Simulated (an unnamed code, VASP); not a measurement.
**Cross-check of Ga24Si17O70 (amorphous 41Ga2O3-59SiO2 (mol %)) between VASP and the unnamed code**

Wanted: the spread between two codes on one cell, functional and k mesh. Of the first pair: The structure shown is the start of the unnamed-code relaxation below; VASP solves that cell, so the two are compared at the walk's first step.

Method: plane waves, with VASP 6.6.1 beside it; PBE, in the unnamed code.

## Step 1: The starting structure

The cell holds 111 atoms: 24 Ga, 17 Si and 70 O. Its edges and angles: a = 10.983 Å, b = 10.983 Å, c = 10.983 Å, α = 90.0°, β = 90.0°, γ = 90.0°. As first built, before any earlier steps moved the atoms or strained the cell (in the runner's words): 111 atoms (24 Fe, 17 Si, 70 O) placed at random at 3.3 g/cm^3, melted at 5000 K for 10 ps at fixed volume with the Morse and Coulomb pair potential with partial charges (Pedone, Malavasi, Menziani, Cormack and Segre, J. Phys. Chem. B 110, 11780 (2006)). Quenched from 5000 K to 300 K at 50 K/ps and fixed volume, held 10 ps at zero pressure, then minimised at fixed cell. Then Fe was replaced by Ga and the cell scaled by 1.005 (the potential has no terms for the new elements, so the cell is a start for a DFT relaxation).

## Step 2: unnamed code: relaxation, PBE

The unnamed code runs on its default PAW (the set named soft_2) files.

The two programs are compared at the cell with which this relaxation starts, whose forces are those of its first step.

The input, input.yaml:

```yaml
crystal:
  lattice:
    - [10.98262, 0.0, 0.0]
    - [0.0, 10.98262, 0.0]
    - [0.0, 0.0, 10.98262]
  atoms:
    - { symbol: Ga, position: [0.67045, 0.85298, 0.33815] }
    - { symbol: Ga, position: [0.25804, 0.84117, 0.75217] }
    - { symbol: Ga, position: [0.55814, 0.2352, 0.05067] }
    - { symbol: Ga, position: [0.41723, 0.96574, 0.01826] }
    - { symbol: Ga, position: [0.3482, 0.78187, 0.30719] }
    - { symbol: Ga, position: [0.47968, 0.54404, 0.25941] }
    - { symbol: Ga, position: [0.26638, 0.72023, 0.99455] }
    - { symbol: Ga, position: [0.3996, 0.98982, 0.53843] }
    - { symbol: Ga, position: [0.59915, 0.52168, 0.69355] }
    - { symbol: Ga, position: [0.0538, 0.66853, 0.73892] }
    - { symbol: Ga, position: [0.51098, 0.75818, 0.57174] }
    - { symbol: Ga, position: [0.87986, 0.78591, 0.09069] }
    - { symbol: Ga, position: [0.86033, 0.23606, 0.93051] }
    - { symbol: Ga, position: [0.58808, 0.75669, 0.09921] }
    - { symbol: Ga, position: [0.9755, 0.05165, 0.11695] }
    - { symbol: Ga, position: [0.73828, 0.50847, 0.07791] }
    - { symbol: Ga, position: [0.51692, 0.76322, 0.84337] }
    - { symbol: Ga, position: [0.9813, 0.48082, 0.9831] }
    - { symbol: Ga, position: [0.91819, 0.9294, 0.80959] }
    - { symbol: Ga, position: [0.16864, 0.09281, 0.66084] }
    - { symbol: Ga, position: [0.66528, 0.95064, 0.72236] }
    - { symbol: Ga, position: [0.12222, 0.98606, 0.9229] }
    - { symbol: Ga, position: [0.45781, 0.09866, 0.77883] }
    - { symbol: Ga, position: [0.8759, 0.45752, 0.70679] }
    - { symbol: Si, position: [0.26017, 0.44965, 0.08195] }
    - { symbol: Si, position: [0.48534, 0.51149, 0.96353] }
    - { symbol: Si, position: [0.44872, 0.06015, 0.27676] }
    - { symbol: Si, position: [0.71156, 0.58549, 0.43714] }
    - { symbol: Si, position: [0.06914, 0.48305, 0.51956] }
    - { symbol: Si, position: [0.10569, 0.79879, 0.23329] }
[... 75 atom lines left out ...]
    - { symbol: O, position: [0.73484, 0.75608, 0.19575] }
    - { symbol: O, position: [0.90008, 0.20832, 0.13683] }
    - { symbol: O, position: [0.49477, 0.72888, 0.24127] }
    - { symbol: O, position: [0.82232, 0.28834, 0.75951] }
    - { symbol: O, position: [0.46761, 0.57114, 0.58098] }
    - { symbol: O, position: [0.59337, 0.93994, 0.07061] }
kpoints:
  mp_grid: { grid: [1, 1, 1] }
hamiltonian:
  xc: pbe
scf:
  occupations: { method: fixed }
output:
  forces: true
relax:
  f_tol: 0.05
  max_steps: 150
  cell: {}
```

The run is started by

```console
$ dft run input.yaml --threads 4 --pin off --max-ram 8192MiB --backend cpu --events-out ev --progress --plain --runs-dir out
```

Numbers of over 12 decimals in the logs are rounded to 6 here.

Output:

```text
Engine: dft, x86_64-unknown-linux-gnu
Pseudopotentials: kind: paw
Pseudopotential: Ga, paw, valence charge 13, recommended cutoff 420 eV (normal), Ga.paw
Pseudopotential: Si, paw, valence charge 4, recommended cutoff 420 eV (normal), Si.paw
Pseudopotential: O, paw, valence charge 6, recommended cutoff 420 eV (normal), O.paw
Functional definition: PBE
  parameter kappa = 0.804
  parameter beta = 0.066725
  exchange = pbe_x(kappa = kappa, mu = beta*pi^2/3)
  correlation = pbe_c(beta = beta)
Crystal: 111 atoms, lattice volume = 1324.701 Å³
Basis set: ecut = 420 eV, 25725 PW (Γ), exchange–correlation on 150×150×150 points (8 copies of the dense FFT grid, shifted against one another)
Bands: 511, of which v1, the nominal top of the filled ones, is band 400 counted from 1 (399 counted from 0)
Symmetry: 1 space group operations
Space group: P1 (ITA 1), of the structure as read, at distance tolerance 1.1e-4 Å
k-points: 1
Non-local potential: Ga, projectors of the file, l = 0: 2, l = 1: 2, l = 2: 3, l = 3: 1
Non-local potential: Si, projectors of the file, l = 0: 2, l = 1: 2, l = 2: 2
Non-local potential: O, projectors of the file, l = 0: 2, l = 1: 2, l = 2: 1
PAW form: soft (Blöchl's): semilocal exchange-correlation on the pseudo side does not see the compensation charge
PAW one-centre angular grid: Ga, 590 points (default); XC on 64 Gauss nodes
PAW one-centre angular grid: Si, 110 points (default); XC on 64 Gauss nodes
PAW one-centre angular grid: O, 110 points (default); XC on 64 Gauss nodes
Initial density: superposition of atomic densities (neutral atoms: chi_scale 0, normalization atom), corrected by the library's trained network
Initial wavefunctions: pseudopotential atomic-orbital guess
Functional: x = pbe(κ = 0.804, μ = 0.219515), c = pbe(β = 0.066725)
SCF iter   1: F=—  HF=-141374.361750 eV  |F-HF|=—  |Δ(HF+E_count)|=         —  Δρ=2.91e-3  dr2=1.36e-1  ethr=1.77e-3  ⟨swp⟩=5.0  Hψ=1678  notcnv=0  defer=107
preconditioner: auto → Resta (q_TF=auto, 2.508 Å⁻¹)  ε∞=3.8  [insulator: Δε(μ)=1.893 eV  Ē_g=17.105 eV  n_scr=364 (ndim 8)  ℏωp=28.9 eV  f_vac=0.138  ε∞_Penn≈3.8]
SCF iter   2: F=—  HF=-141374.330551 eV  |F-HF|=—  |Δ(HF+E_count)|=   3.12e-2  Δρ=1.61e-3  dr2=2.89e-2  ethr=1.70e-5  ⟨swp⟩=3.0  Hψ=869  notcnv=0  defer=109
SCF iter   3: F=—  HF=-141374.330103 eV  |F-HF|=—  |Δ(HF+E_count)|=   4.47e-4  Δρ=6.70e-4  dr2=8.41e-3  ethr=3.61e-6  ⟨swp⟩=2.0  Hψ=749  notcnv=0  defer=109
SCF iter   4: F=—  HF=-141374.329636 eV  |F-HF|=—  |Δ(HF+E_count)|=   4.67e-4  Δρ=2.29e-4  dr2=7.57e-4  ethr=1.05e-6  ⟨swp⟩=2.0  Hψ=749  notcnv=0  defer=109
SCF iter   5: F=—  HF=-141374.329609 eV  |F-HF|=—  |Δ(HF+E_count)|=   2.70e-5  Δρ=1.32e-4  dr2=2.19e-4  ethr=9.46e-8  ⟨swp⟩=2.0  Hψ=771  notcnv=0  defer=107
SCF iter   6: F=—  HF=-141374.329622 eV  |F-HF|=—  |Δ(HF+E_count)|=   1.26e-5  Δρ=4.78e-5  dr2=3.45e-5  ethr=2.74e-8  ⟨swp⟩=2.0  Hψ=769  notcnv=0  defer=102
SCF iter   7: F=—  HF=-141374.327046 eV  |F-HF|=—  |Δ(HF+E_count)|=   2.58e-3  Δρ=2.28e-5  dr2=7.55e-6  ethr=4.32e-9  ⟨swp⟩=2.0  Hψ=910  notcnv=0  defer=102
SCF iter   8: F=—  HF=-141374.327047 eV  |F-HF|=—  |Δ(HF+E_count)|=   1.15e-6  Δρ=8.87e-6  dr2=1.31e-6  ethr=9.44e-10  ⟨swp⟩=2.0  Hψ=769  notcnv=0  defer=102
SCF iter   9: F=—  HF=-141374.327048 eV  |F-HF|=—  |Δ(HF+E_count)|=   7.41e-7  Δρ=5.65e-6  dr2=3.87e-7  ethr=1.64e-10  ⟨swp⟩=2.0  Hψ=768  notcnv=0  defer=102
SCF iter  10: F=-141374.327048 eV  HF=-141374.327048 eV  |F-HF|=4.74e-9  |Δ(HF+E_count)|=   2.70e-8  Δρ=1.69e-6  dr2=3.95e-8  ethr=1.25e-11  ⟨swp⟩=3.0  Hψ=1792  notcnv=0
SCF 1 converged in 10 iterations: F = -141374.327048 eV  dr2 = 3.95e-8
  greatest PAW one-centre occupation: 0.998 electrons in one spin orbital (limit 2), on the Ga atom at site 16 (counted from 0), in its partial waves of l = 2
relax step   1: F+E_penalty+E_count = -141374.32704751 eV  Δ(F+E_penalty+E_count) = +0.000e0 eV  max|allowed force component| = 3.342e0 eV/Å  Δτ_max = 0.0000 Å  P = +2.908 GPa  Ω = 1324.701 Å³  (10 SCF iters, dr2 threshold 1.00e-7 eV, accepted)
Crystal: 111 atoms, lattice volume = 1326.150 Å³
Basis set: ecut = 420 eV, 25865 PW (Γ), exchange–correlation on 150×150×150 points (8 copies of the dense FFT grid, shifted against one another)
Initial density: handed on by an earlier stage of this run
Initial wavefunctions: those handed on with the density
iter 1 solved again at ethr=1.26e-4 eV; its pass at ethr=3.10e-3 eV (dr2=1.01e0 eV) is discarded
SCF iter   1: F=—  HF=-141377.685109 eV  |F-HF|=—  |Δ(HF+E_count)|=         —  Δρ=1.40e-2  dr2=1.01e0  ethr=1.26e-4  ⟨swp⟩=1.0  Hψ=1707  notcnv=0  defer=109
preconditioner: auto → Resta (q_TF=auto, 2.508 Å⁻¹)  ε∞=3.8  [insulator: Δε(μ)=2.109 eV  Ē_g=17.095 eV  n_scr=362 (ndim 8)  ℏωp=28.8 eV  f_vac=0.139  ε∞_Penn≈3.8]
[...]
- { symbol: Ga, position: [0.356223, 0.831720, 0.302162] }
    - { symbol: Ga, position: [0.428991, 0.554552, 0.293454] }
    - { symbol: Ga, position: [0.253683, 0.770751, 0.982756] }
    - { symbol: Ga, position: [0.509505, 1.011263, 0.470688] }
    - { symbol: Ga, position: [0.581374, 0.503330, 0.677981] }
    - { symbol: Ga, position: [0.053009, 0.659627, 0.756239] }
    - { symbol: Ga, position: [0.535710, 0.773796, 0.536812] }
    - { symbol: Ga, position: [0.836626, 0.745667, 0.051651] }
    - { symbol: Ga, position: [0.858566, 0.249026, 0.978141] }
    - { symbol: Ga, position: [0.556862, 0.731854, 0.098445] }
    - { symbol: Ga, position: [0.971166, 0.00860419, 0.091800] }
    - { symbol: Ga, position: [0.722262, 0.486944, 0.110741] }
    - { symbol: Ga, position: [0.507552, 0.750681, 0.808462] }
    - { symbol: Ga, position: [0.984424, 0.489984, 1.030973] }
    - { symbol: Ga, position: [0.917557, 0.929389, 0.834009] }
    - { symbol: Ga, position: [0.151233, 0.061473, 0.633908] }
    - { symbol: Ga, position: [0.678181, 0.956722, 0.720462] }
    - { symbol: Ga, position: [0.199125, 1.044781, 0.881941] }
    - { symbol: Ga, position: [0.459431, 0.086689, 0.743661] }
    - { symbol: Ga, position: [0.873049, 0.456607, 0.804279] }
    - { symbol: Si, position: [0.257523, 0.453709, 0.093138] }
    - { symbol: Si, position: [0.495214, 0.502245, 0.954451] }
    - { symbol: Si, position: [0.457449, 0.079611, 0.245852] }
    - { symbol: Si, position: [0.670966, 0.626012, 0.400829] }
    - { symbol: Si, position: [0.061134, 0.455458, 0.555879] }
    - { symbol: Si, position: [0.094979, 0.794081, 0.233759] }
    - { symbol: Si, position: [0.891562, 0.960760, 0.511537] }
    - { symbol: Si, position: [0.356574, 0.205656, 0.491575] }
    - { symbol: Si, position: [0.772094, 0.696762, 0.792719] }
    - { symbol: Si, position: [0.731325, 1.025380, 0.00628645] }
    - { symbol: Si, position: [0.346642, 0.465873, 0.538237] }
    - { symbol: Si, position: [0.141084, 0.245379, 0.972347] }
    - { symbol: Si, position: [0.859250, 0.314855, 0.244127] }
    - { symbol: Si, position: [0.917199, 0.215422, 0.496873] }
    - { symbol: Si, position: [0.721422, 0.249505, 0.695667] }
    - { symbol: Si, position: [0.119436, 0.815433, 0.501739] }
    - { symbol: Si, position: [0.945353, 0.561591, 0.333691] }
    - { symbol: O, position: [0.036163, 0.541566, 0.441698] }
    - { symbol: O, position: [0.794914, 0.991949, 0.140019] }
    - { symbol: O, position: [0.284467, 0.934379, 0.967995] }
    - { symbol: O, position: [0.133903, 0.525429, 0.086425] }
    - { symbol: O, position: [0.419265, 0.862505, 0.448374] }
    - { symbol: O, position: [0.437072, 0.125098, 0.906661] }
    - { symbol: O, position: [0.511860, 0.930420, 0.804144] }
    - { symbol: O, position: [0.910355, 0.761576, 0.763232] }
    - { symbol: O, position: [0.388130, 0.125363, 0.372772] }
    - { symbol: O, position: [0.759630, 0.561084, 0.743097] }
    - { symbol: O, position: [0.415306, 0.750383, 0.671920] }
    - { symbol: O, position: [0.596275, 0.547640, 0.308238] }
    - { symbol: O, position: [0.611293, 0.616567, 0.542553] }
    - { symbol: O, position: [0.872351, 0.236731, 0.365442] }
    - { symbol: O, position: [0.692163, 0.168374, 0.993897] }
    - { symbol: O, position: [0.810804, 0.586297, 0.392872] }
    - { symbol: O, position: [0.639894, 0.356853, 0.659636] }
    - { symbol: O, position: [0.996042, 0.511214, 0.674790] }
    - { symbol: O, position: [0.748297, 0.945061, 0.877182] }
    - { symbol: O, position: [0.650344, 0.771455, 0.389792] }
    - { symbol: O, position: [-0.020878, 0.568918, 0.883342] }
    - { symbol: O, position: [0.997770, 0.685159, 0.266840] }
    - { symbol: O, position: [0.665974, 0.771550, 0.728241] }
    - { symbol: O, position: [0.202813, 0.449588, 0.576472] }
[...]
- { symbol: O, position: [0.193747, 0.744833, 0.830468] }
    - { symbol: O, position: [0.541606, 0.370781, 0.941159] }
    - { symbol: O, position: [0.703808, 0.775973, 0.162200] }
    - { symbol: O, position: [0.908745, 0.233703, 0.138706] }
    - { symbol: O, position: [0.434860, 0.713433, 0.222790] }
    - { symbol: O, position: [0.825523, 0.293430, 0.789439] }
    - { symbol: O, position: [0.418872, 0.472638, 0.657173] }
    - { symbol: O, position: [0.590391, 0.961709, 0.052039] }
```

Elapsed: 13 min, on 4 threads of Intel Xeon Platinum 8488C (Sapphire Rapids), shared host; peak memory 2.1 GiB.

The column dr2 measures how far the density is from self-consistency, as an energy; F and HF (Harris–Foulkes) agree once it is small.

## Step 3: VASP: single point, PBE, start cell, pair 1

The same cell, functional and mesh now go to VASP, with its own data sets.

Lines of VASP's logs that name or quote its potential files are left out.

The input, INCAR:

```
SYSTEM = Ga24Si17O70
PREC = Accurate
ENCUT = 520
EDIFF = 1E-06
NELM = 120
ISMEAR = 0
SIGMA = 0.01
LREAL = Auto
ALGO = Normal
GGA = PE
NBANDS = 480
LORBIT = 11
LWAVE = .FALSE.
LCHARG = .FALSE.
ISIF = 2
LASPH = .TRUE.
GGA_COMPAT = .FALSE.
EFERMI = MIDGAP
NCORE = 4
```

The input, POSCAR:

```
Ga24Si17O70
1.0
   10.9826200000      0.0000000000      0.0000000000
    0.0000000000     10.9826200000      0.0000000000
    0.0000000000      0.0000000000     10.9826200000
Ga Si O
24 17 70
Direct
    0.6704502204      0.8529840785      0.3381524627
    0.2580440733      0.8411745103      0.7521702472
    0.5581364010      0.2351988870      0.0506709692
    0.4172319538      0.9657440574      0.0182561174
    0.3481956036      0.7818717210      0.3071944582
    0.4796760700      0.5440414036      0.2594098676
    0.2663845239      0.7202288707      0.9945532123
    0.3996041018      0.9898184586      0.5384325416
    0.5991466517      0.5216787980      0.6935503550
    0.0538031909      0.6685290031      0.7389220423
    0.5109800758      0.7581797422      0.5717397124
    0.8798629107      0.7859144721      0.0906887428
    0.8603320519      0.2360638900      0.9305065640
    0.5880837177      0.7566864737      0.0992112993
    0.9754958289      0.0516543411      0.1169484149
    0.7382755663      0.5084670142      0.0779140132
    0.5169167284      0.7632240759      0.8433688865
    0.9812959021      0.4808233372      0.9830987506
    0.9181870993      0.9293957180      0.8095882403
    0.1686391772      0.0928102766      0.6608441337
    0.6652784126      0.9506383723      0.7223595098
    0.1222203809      0.9860579716      0.9229036423
    0.4578142556      0.0986558763      0.7788305523
    0.8759021071      0.4575228862      0.7067894546
    0.2601656071      0.4496468056      0.0819476591
    0.4853395638      0.5114899723      0.9635314706
    0.4487180655      0.0601495818      0.2767645607
    0.7115606294      0.5854887085      0.4371361296
    0.0691365084      0.4830541346      0.5195572641
    0.1056942697      0.7987893599      0.2332867749
[... 75 atom lines left out ...]
    0.7348428699      0.7560764189      0.1957456418
    0.9000766666      0.2083200548      0.1368343801
    0.4947726499      0.7288789014      0.2412721190
    0.8223174434      0.2883373913      0.7595091153
    0.4676115535      0.5711387629      0.5809815873
    0.5933738944      0.9399396501      0.0706115663
```

The input, KPOINTS:

```
Automatic mesh
0
Gamma
1 1 1
0 0 0
```

The projector-augmented-wave data sets are Ga_d, Si and O (PBE family, release 64).

The run is started by

```console
$ mpirun -np 16 vasp_gam
```

Output:

```text
[banner, memory and clock lines left out]
running   16 mpi-ranks, on    1 nodes
[...]
LDA part: xc-table for (Slater+PW92), standard interpolation
 POSCAR, INCAR and KPOINTS ok, starting setup
[...]
entering main loop
       N       E                     dE             d eps       ncg     rms          rms(c)
DAV:   1     0.221626747354E+05    0.22163E+05   -0.29844E+05   984   0.286E+03
DAV:   2     0.515568623951E+04   -0.17007E+05   -0.16064E+05   960   0.887E+02
DAV:   3    -0.150935109893E+03   -0.53066E+04   -0.49686E+04  1328   0.366E+02
DAV:   4    -0.816190087340E+03   -0.66525E+03   -0.65539E+03  1312   0.140E+02
[...]
DAV:  19    -0.735540547216E+03    0.35223E-06   -0.35568E-05  1240   0.177E-02    0.882E-03
DAV:  20    -0.735540546406E+03    0.80978E-06   -0.15449E-05  1304   0.161E-02    0.250E-03
DAV:  21    -0.735540546785E+03   -0.37890E-06   -0.41697E-06   808   0.953E-03
   1 F= -.73554055E+03 E0= -.73554055E+03  d E =0.000000E+00
```

From OUTCAR (step 3):

```text
  Total       20.7502698     25.8457536     36.7452886    -13.1594162      4.3588105      7.5073596
  in kB       25.0966907     31.2594916     44.4420797    -15.9158316      5.2718215      9.0798762
  external PRESSURE =      33.5994206 kB  Pullay stress =       0.0000000 kB

  FREE ENERGIE OF THE ION-ELECTRON SYSTEM (eV)
  ---------------------------------------------------
  free  energy   TOTEN  =      -735.5405467853 eV

  energy  without entropy=     -735.5405467853  energy(sigma->0) =     -735.54054679

[... 3 further parts left out ...]
[key lines of the parts left out:]
E-fermi :   4.0939
```

The run ends at a pressure of 3.36 GPa, with forces up to 3.4 eV/Å.

## Step 4: Differences

Known differences besides the potentials themselves: fixed occupations in the unnamed code, narrow Gaussian smearing in VASP; the cutoff is 420 eV in the unnamed code and 520 eV in VASP (PREC = Accurate, projectors in real space). Total energies have different zeros and are not compared.

Forces on 10 of the 111 atoms, those with the largest forces and the largest differences (eV/Å; atoms numbered as in POSCAR):

| atom | unnamed code x, y, z | VASP x, y, z |
| --- | --- | --- |
| Si32 | -0.550, -1.339, 0.971 | -0.515, -1.320, 0.891 |
| Si37 | 0.684, 0.628, 0.700 | 0.740, 0.651, 0.743 |
| O49 | 2.394, 0.902, -0.726 | 2.419, 0.917, -0.735 |
| O51 | -0.185, -3.175, -0.998 | -0.192, -3.208, -0.991 |
| O56 | -0.607, 2.667, -0.033 | -0.597, 2.701, -0.045 |
| O58 | -1.931, 1.720, 0.205 | -1.967, 1.762, 0.207 |
| O80 | 0.845, 2.565, -1.762 | 0.856, 2.590, -1.782 |
| O81 | -1.796, 0.672, -0.537 | -1.884, 0.672, -0.561 |
| O82 | 0.206, -2.013, 2.064 | 0.203, -2.054, 2.077 |
| O105 | 0.437, -3.342, 0.027 | 0.453, -3.390, 0.038 |

The forces differ by 22 meV/Å r.m.s., which is 2.5 % of the r.m.s. force of 0.892 eV/Å (both taken over all components).

## Step 5: unnamed code: relaxation, PBE

This run makes the geometry at which the two programs are then compared. The cell compared in this pair holds 1399.56 Å³, against 1324.70 Å³ for the pair before.

The structure compared here is the end of the unnamed-code relaxation.

This is the run of step 2 again, met here at its other cell.

(Part 1 of 2 ends here.)

[Lines on the potential files, build, host, timing and source positions are cut from VASP's logs without a mark.]

[Logs are printed without paths, hosts, clocks, repeated set-up lines and the standing remarks that a program may print on its own settings, such as how far it seeks lower states.]

[Hosts, paths, dates, database ids (printed as entryN), source tags and the programs' standing remarks are cut or masked in the printed files.]

[VASP runs that did not converge can be left out without a line of their own.]
